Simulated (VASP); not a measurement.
V2Ga5, 14 atoms in the cell. The structure is tetragonal, space group P4/mbm (No. 127). Conventional cell: a = 8.996 Å, b = 8.996 Å, c = 2.679 Å, α = 90.00°, β = 90.00°, γ = 90.00°. Around V (site symmetry m2m) lie 10 Ga at 2.65 to 2.75 Å and 2 V at 2.68 Å. Ga (site symmetry m) has 6 Ga at 2.68 to 2.95 Å and 4 V at 2.70 to 2.75 Å as nearest neighbours. Ga (site symmetry mmm) has 4 V at 2.65 Å and 6 Ga at 2.68 to 2.70 Å as nearest neighbours. The cell is a database's computed one.

* Program: VASP 6.6.1
* Task: single point
* Functional: PBE
* Potentials or basis: VASP PAW PBE potentials, release 64 (V_sv, Ga_d)
* Cutoff: 520 eV
* k mesh: 2 × 2 × 6
* Occupations: gaussian, width 0.1 eV
* Spin: no spin polarisation
* Dipole correction: no
* Further INCAR settings: ALGO = Fast; EDIFF = 1e-07; NBANDS = 104

Potentials or basis: VASP PAW PBE potentials, release 64 (V_sv, Ga_d).

Launch:

```sh
$ cat potpaw_PBE.64/V_sv/POTCAR potpaw_PBE.64/Ga_d/POTCAR > POTCAR
$ mpirun -np 1 vasp_std > vasp.out
```

Hardware: 1 thread of Intel(R) Xeon(R) Platinum 8175M CPU @ 2.50GHz (Skylake/Cascade Lake), on a shared host.

**Question.** Estimate the wall time of this run.

**Answer.** Wall time 18 min on 1 thread of Intel(R) Xeon(R) Platinum 8175M CPU @ 2.50GHz (Skylake/Cascade Lake), with other jobs on the host, peak memory 0.42 GiB. Counts: scf iterations 33, k points 12.
